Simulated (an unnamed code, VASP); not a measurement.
**HfS2 in two plane-wave programs**

Aim: how closely do two programs agree when they are given the same cell, functional and k mesh? The cell is taken from a series of VASP runs on this material, whose earlier steps may have relaxed, scaled or displaced it; both programs get it as it stands.

Method: plane waves, with VASP 6.6.1 beside it; zone-centre phonons at PBE, in the unnamed code.

## Step 1: The starting structure

Symmetry: P-3m1, No. 164, trigonal system. Conventional cell: a = 3.647 Å, b = 3.647 Å, c = 6.614 Å, α = 90.00°, β = 90.00°, γ = 120.00°. Nearest to Hf lie 6 S at 2.55 Å. Nearest to S lie 3 Hf at 2.55 Å. Farther neighbours and most contacts between anions are not listed.

As a file:

```xyz
3
Lattice="3.6470 0.0000 0.0000 -1.8235 3.1584 0.0000 0.0000 0.0000 6.6137" Properties=species:S:1:pos:R:3 pbc="T T T"
Hf    0.0000    0.0000    0.0000
S     1.8235    1.0528    5.1715
S     0.0000    2.1056    1.4422
```

## Step 2: VASP: zone-centre phonons, PBE

Second derivatives magnify differences that forces hide, and they need a tight electronic threshold.

Lines of VASP's logs that name or quote its potential files are left out.

The input, INCAR:

```
SYSTEM = HfS2
PREC = Accurate
ENCUT = 400
EDIFF = 1E-08
NELM = 100
ISMEAR = 0
SIGMA = 0.05
LREAL = .FALSE.
ALGO = Normal
GGA = PE
NBANDS = 17
LORBIT = 11
LWAVE = .FALSE.
LCHARG = .FALSE.
KPAR = 2
IBRION = 8
LEPSILON = .TRUE.
ISIF = 2
```

The input, POSCAR:

```
HfS2
1.0
    3.6470469358      0.0000000000      0.0000000000
   -1.8235234679      3.1584352952      0.0000000000
    0.0000000000      0.0000000000      6.6137491155
Hf S
1 2
Direct
    0.0000000000      0.0000000000      0.0000000000
    0.6666666700      0.3333333300      0.7819322639
    0.3333333300      0.6666666700      0.2180677361
```

The input, KPOINTS:

```
Automatic mesh
0
Gamma
6 6 3
0 0 0
```

Potentials, in the order of the species: Hf_pv and S (PBE family, release 64).

On the command line:

```console
$ mpirun -np 2 vasp_std
```

Numbers of over 12 decimals in the logs are rounded to 6 here.

Log:

```text
[banner, memory and clock lines left out]
running    2 mpi-ranks, on    1 nodes
 distrk:  each k-point on    1 cores,    2 groups
 distr:  one band on    1 cores,    1 groups

 POSCAR found type information on POSCAR HfS
 POSCAR found :  2 types and       3 ions
 LDA part: xc-table for (Slater+PW92), standard interpolation
 POSCAR, INCAR and KPOINTS ok, starting setup
 FFT: planning ... GRIDC
 FFT: planning ... GRID_SOFT
 FFT: planning ... GRID
 WAVECAR not read
 entering main loop
       N       E                     dE             d eps       ncg     rms          rms(c)
DAV:   1     0.826840525636E+02    0.82684E+02   -0.94914E+03   594   0.915E+02
DAV:   2    -0.196405905895E+02   -0.10232E+03   -0.99265E+02   785   0.217E+02
DAV:   3    -0.247296285257E+02   -0.50890E+01   -0.50759E+01   767   0.437E+01
DAV:   4    -0.247999551049E+02   -0.70327E-01   -0.70263E-01   851   0.595E+00
DAV:   5    -0.248016459728E+02   -0.16909E-02   -0.16902E-02   800   0.841E-01    0.483E+01
DAV:   6    -0.230188196740E+02    0.17828E+01   -0.48836E+00   679   0.107E+01    0.363E+01
DAV:   7    -0.229857561181E+02    0.33064E-01   -0.17787E+00   745   0.766E+00    0.345E+00
DAV:   8    -0.229195114437E+02    0.66245E-01   -0.30993E-01   664   0.312E+00    0.179E+00
DAV:   9    -0.229168043144E+02    0.27071E-02   -0.28291E-02   803   0.103E+00    0.809E-01
DAV:  10    -0.229169595333E+02   -0.15522E-03   -0.32873E-03   724   0.301E-01    0.321E-01
DAV:  11    -0.229170426877E+02   -0.83154E-04   -0.14038E-04   777   0.831E-02    0.148E-01
DAV:  12    -0.229170515275E+02   -0.88399E-05   -0.34968E-05   711   0.331E-02    0.349E-02
DAV:  13    -0.229170562109E+02   -0.46834E-05   -0.10283E-05   677   0.183E-02    0.134E-02
DAV:  14    -0.229170567166E+02   -0.50562E-06   -0.11054E-06   784   0.691E-03    0.581E-03
DAV:  15    -0.229170567863E+02   -0.69765E-07   -0.10357E-07   771   0.191E-03    0.190E-03
DAV:  16    -0.229170568155E+02   -0.29122E-07   -0.43017E-08   671   0.120E-03    0.208E-03
DAV:  17    -0.229170568067E+02    0.87430E-08   -0.16194E-09   585   0.217E-04
   1 F= -.22917057E+02 E0= -.22917057E+02  d E =-.128567E-21
 Linear response reoptimize wavefunctions to high precision
DAV:   1    -0.229170568097E+02   -0.30236E-08   -0.88698E-10   513   0.179E-04
DAV:   2    -0.229170568098E+02   -0.53660E-10   -0.87869E-11   399   0.727E-05
 Linear response G [H, r] |phi>, progress :
  Direction:   1
       N       E                     dE             d eps       ncg     rms
RMM:   1    -0.767611433565E+02   -0.76761E+02    0.12233E+03   740   0.218E+02
RMM:   2    -0.887677247587E+02   -0.12007E+02   -0.62533E+01  1158   0.372E+01
RMM:   3    -0.891589424567E+02   -0.39122E+00   -0.43416E+00  1189   0.964E+00
RMM:   4    -0.891313846666E+02    0.27558E-01   -0.29884E-01  1251   0.263E+00
RMM:   5    -0.891301521784E+02    0.12325E-02   -0.42181E-02  1320   0.758E-01
RMM:   6    -0.891302747305E+02   -0.12255E-03   -0.37757E-03  1282   0.222E-01
RMM:   7    -0.891302238754E+02    0.50855E-04   -0.50981E-04  1309   0.692E-02
RMM:   8    -0.891302210253E+02    0.28501E-05   -0.47465E-03  1324   0.230E-02
RMM:   9    -0.891302040893E+02    0.16936E-04   -0.97764E-04  1291   0.913E-03
RMM:  10    -0.891301991658E+02    0.49234E-05   -0.16212E-05  1222   0.538E-03
RMM:  11    -0.891301994077E+02   -0.24193E-06   -0.32916E-04  1202   0.419E-03
RMM:  12    -0.891301994441E+02   -0.36312E-07   -0.23462E-04  1154   0.388E-03
RMM:  13    -0.891301993769E+02    0.67158E-07   -0.22220E-04  1105   0.378E-03
RMM:  14    -0.891301994315E+02   -0.54605E-07   -0.28016E-04  1052   0.374E-03
RMM:  15    -0.891301994987E+02   -0.67204E-07   -0.18385E-04  1015   0.374E-03
 Linear response G [H, r] |phi>, progress :
  Direction:   2
       N       E                     dE             d eps       ncg     rms
RMM:   1    -0.780410562538E+02   -0.78041E+02    0.11747E+03   736   0.216E+02
RMM:   2    -0.908559047847E+02   -0.12815E+02   -0.61345E+01  1154   0.367E+01
RMM:   3    -0.911375687047E+02   -0.28166E+00   -0.46600E+00  1202   0.100E+01
RMM:   4    -0.911315008477E+02    0.60679E-02   -0.29906E-01  1233   0.266E+00
RMM:   5    -0.911318334518E+02   -0.33260E-03   -0.42291E-02  1326   0.765E-01
RMM:   6    -0.911320374809E+02   -0.20403E-03   -0.36194E-03  1288   0.203E-01
RMM:   7    -0.911317358072E+02    0.30167E-03   -0.28469E-02  1332   0.580E-02
RMM:   8    -0.911318781747E+02   -0.14237E-03   -0.54378E-03  1297   0.189E-02
RMM:   9    -0.911318998088E+02   -0.21634E-04   -0.33814E-03  1309   0.900E-03
RMM:  10    -0.911318874627E+02    0.12346E-04   -0.20731E-03  1238   0.601E-03
RMM:  11    -0.911318837121E+02    0.37506E-05   -0.14288E-03  1182   0.511E-03
RMM:  12    -0.911318801137E+02    0.35984E-05   -0.13033E-03  1131   0.487E-03
RMM:  13    -0.911318810264E+02   -0.91273E-06   -0.13005E-03  1087   0.480E-03
RMM:  14    -0.911318810378E+02   -0.11408E-07   -0.13183E-03  1047   0.478E-03
 Linear response G [H, r] |phi>, progress :
[...]
RMM:   2    -0.109515129623E+01   -0.64707E-01   -0.25749E-02  1010   0.886E-01    0.342E+00
RMM:   3    -0.590168789903E+00    0.50498E+00   -0.84663E-01   968   0.310E+00    0.916E-01
RMM:   4    -0.570399898029E+00    0.19769E-01   -0.77442E-02  1072   0.106E+00    0.629E-01
[...]
RMM:   1    -0.257036592358E+00   -0.25704E+00    0.36121E+00   687   0.116E+01
RMM:   2    -0.260043260873E+00   -0.30067E-02   -0.37295E-02   901   0.128E+00    0.428E-01
RMM:   3    -0.258813624580E+00    0.12296E-02   -0.21537E-03  1131   0.238E-01    0.213E-01
RMM:   4    -0.258159023053E+00    0.65460E-03   -0.22068E-04  1155   0.826E-02    0.142E-01
RMM:   5    -0.257564512839E+00    0.59451E-03   -0.22981E-04  1144   0.837E-02    0.208E-02
RMM:   6    -0.257585099543E+00   -0.20587E-04   -0.40825E-05  1200   0.214E-02    0.166E-02
RMM:   7    -0.257643283061E+00   -0.58184E-04   -0.12997E-05  1142   0.130E-02    0.954E-03
RMM:   8    -0.257625961914E+00    0.17321E-04   -0.20385E-06  1174   0.565E-03    0.437E-03
RMM:   9    -0.257626316776E+00   -0.35486E-06    0.15358E-06  1275   0.217E-03    0.184E-03
RMM:  10    -0.257628725869E+00   -0.24091E-05   -0.10774E-06  1201   0.109E-03    0.519E-04
RMM:  11    -0.257629078169E+00   -0.35230E-06   -0.31692E-06  1265   0.469E-04    0.292E-04
RMM:  12    -0.257628604419E+00    0.47375E-06   -0.12682E-06  1333   0.236E-04    0.320E-05
RMM:  13    -0.257628736440E+00   -0.13202E-06   -0.63136E-07  1293   0.138E-04    0.404E-05
RMM:  14    -0.257628698107E+00    0.38333E-07   -0.11641E-07  1389   0.926E-05    0.628E-06
RMM:  15    -0.257628706668E+00   -0.85615E-08   -0.18255E-07  1313   0.736E-05    0.971E-06
RMM:  16    -0.257628696755E+00    0.99136E-08   -0.36005E-08  1349   0.633E-05    0.656E-06
 first order change of Fermi-energy  -0.35265E-04
 force on displaced ion       1 direction 3 :   0.000   0.000 -15.913
 Born effective charge ion    1 direction 3 :  -0.000   0.000   1.445
 Linear response progress:
  Degree of freedom:   3/  4
       N       E                     dE             d eps       ncg     rms          rms(c)
RMM:   1    -0.103739634261E+00   -0.10374E+00    0.27195E-02  4727   0.193E+00
RMM:   2    -0.104582559738E+00   -0.84293E-03   -0.26288E-03  3190   0.315E-01    0.462E-01
RMM:   3    -0.105044110562E+00   -0.46155E-03   -0.40845E-04  3281   0.104E-01    0.275E-01
RMM:   4    -0.105842535122E+00   -0.79842E-03   -0.35984E-04  3218   0.945E-02    0.268E-02
RMM:   5    -0.105655204754E+00    0.18733E-03   -0.24348E-05  3334   0.261E-02    0.154E-02
RMM:   6    -0.105646954799E+00    0.82500E-05   -0.18530E-06  3557   0.724E-03    0.748E-03
RMM:   7    -0.105685697182E+00   -0.38742E-04   -0.96891E-07  3253   0.427E-03    0.200E-03
RMM:   8    -0.105671281061E+00    0.14416E-04    0.65289E-08  3098   0.171E-03    0.862E-04
RMM:   9    -0.105672800616E+00   -0.15196E-05   -0.76849E-08  3666   0.539E-04    0.123E-04
RMM:  10    -0.105673153775E+00   -0.35316E-06    0.44666E-07  3529   0.207E-04    0.580E-05
RMM:  11    -0.105673084472E+00    0.69303E-07    0.53993E-07  3845   0.126E-04    0.308E-05
RMM:  12    -0.105673103114E+00   -0.18642E-07    0.55825E-07  3590   0.936E-05    0.404E-05
RMM:  13    -0.105673142790E+00   -0.39676E-07    0.65700E-07  3922   0.830E-05    0.670E-06
RMM:  14    -0.105673142011E+00    0.77951E-09    0.66368E-07  3882   0.804E-05    0.185E-05
RMM:  15    -0.105673139600E+00    0.24111E-08    0.64485E-07  3777   0.793E-05    0.298E-06
RMM:  16    -0.105673141030E+00   -0.14307E-08    0.63638E-07  3411   0.790E-05    0.290E-06
RMM:  17    -0.105673140733E+00    0.29674E-09    0.63963E-07  3368   0.790E-05    0.149E-06
RMM:  18    -0.105673140899E+00   -0.16504E-09    0.63982E-07  3375   0.790E-05    0.537E-07
RMM:  19    -0.105673140806E+00    0.92214E-10    0.64033E-07  3385   0.790E-05    0.336E-07
RMM:  20    -0.105673140747E+00    0.59034E-10    0.64011E-07  3414   0.790E-05    0.252E-07
RMM:  21    -0.105673140736E+00    0.11557E-10    0.64010E-07  3423   0.790E-05    0.246E-07
RMM:  22    -0.105673140808E+00   -0.72279E-10    0.64014E-07  3461   0.790E-05    0.127E-07
RMM:  23    -0.105673140414E+00    0.39379E-09    0.64014E-07  3467   0.790E-05    0.109E-07
RMM:  24    -0.105673140840E+00   -0.42577E-09    0.64050E-07  3489   0.790E-05    0.964E-08
 first order change of Fermi-energy   0.14621E-04
 force on displaced ion       2 direction 1 :  -4.549  -0.001   0.000
 Born effective charge ion    2 direction 1 :  -3.800   0.000   0.000
 Linear response progress:
  Degree of freedom:   4/  4
       N       E                     dE             d eps       ncg     rms          rms(c)
RMM:   1    -0.128107905317E+00   -0.12811E+00    0.19987E-02  1411   0.189E+00
RMM:   2    -0.126792966595E+00    0.13149E-02   -0.23711E-03   960   0.297E-01    0.554E-01
RMM:   3    -0.126949086098E+00   -0.15612E-03   -0.64719E-04   958   0.943E-02    0.299E-01
RMM:   4    -0.127216132672E+00   -0.26705E-03   -0.22139E-04  1013   0.497E-02    0.654E-02
RMM:   5    -0.127203816622E+00    0.12316E-04   -0.57301E-06  1026   0.176E-02    0.140E-02
RMM:   6    -0.127177008925E+00    0.26808E-04   -0.63840E-06  1001   0.558E-03    0.693E-03
RMM:   7    -0.127172607179E+00    0.44017E-05   -0.27267E-06  1051   0.249E-03    0.170E-03
RMM:   8    -0.127181604447E+00   -0.89973E-05   -0.52393E-07  1044   0.111E-03    0.443E-04
RMM:   9    -0.127181195999E+00    0.40845E-06    0.15760E-07  1056   0.340E-04    0.276E-04
RMM:  10    -0.127180397597E+00    0.79840E-06   -0.42101E-07  1022   0.241E-04    0.143E-04
RMM:  11    -0.127180558618E+00   -0.16102E-06   -0.37131E-07  1074   0.117E-04    0.702E-05
RMM:  12    -0.127180676945E+00   -0.11833E-06   -0.50234E-07  1096   0.872E-05    0.227E-05
RMM:  13    -0.127180595888E+00    0.81057E-07   -0.47305E-07  1140   0.728E-05    0.137E-05
RMM:  14    -0.127180612862E+00   -0.16974E-07   -0.52803E-07  1128   0.676E-05    0.412E-06
RMM:  15    -0.127180611906E+00    0.95545E-09   -0.50604E-07  1053   0.658E-05    0.246E-06
RMM:  16    -0.127180610115E+00    0.17910E-08   -0.52030E-07   951   0.656E-05    0.981E-07
RMM:  17    -0.127180610293E+00   -0.17815E-09   -0.51954E-07   924   0.656E-05    0.449E-07
RMM:  18    -0.127180610642E+00   -0.34844E-09   -0.52430E-07   921   0.655E-05    0.279E-07
RMM:  19    -0.127180611056E+00   -0.41441E-09   -0.51039E-07   933   0.656E-05    0.272E-07
RMM:  20    -0.127180610687E+00    0.36944E-09   -0.48886E-07   939   0.656E-05    0.272E-07
RMM:  21    -0.127180610750E+00   -0.62727E-10   -0.48415E-07   940   0.656E-05    0.262E-07
 first order change of Fermi-energy   0.16227E+01
 force on displaced ion       2 direction 3 :   0.000  -0.000  -9.866
 Born effective charge ion    2 direction 3 :   0.000   0.000  -0.726
 Born effective charges drift removed
 Linear response finished
```

(Part 1 of 3 ends here.)

[Lines on the potential files, build, host, timing and source positions are cut from VASP's logs without a mark.]

[Logs are printed without paths, hosts, clocks, repeated set-up lines and the standing remarks that a program may print on its own settings, such as how far it seeks lower states.]

[Hosts, paths, dates, database ids (printed as entryN), source tags and the programs' standing remarks are cut or masked in the printed files.]
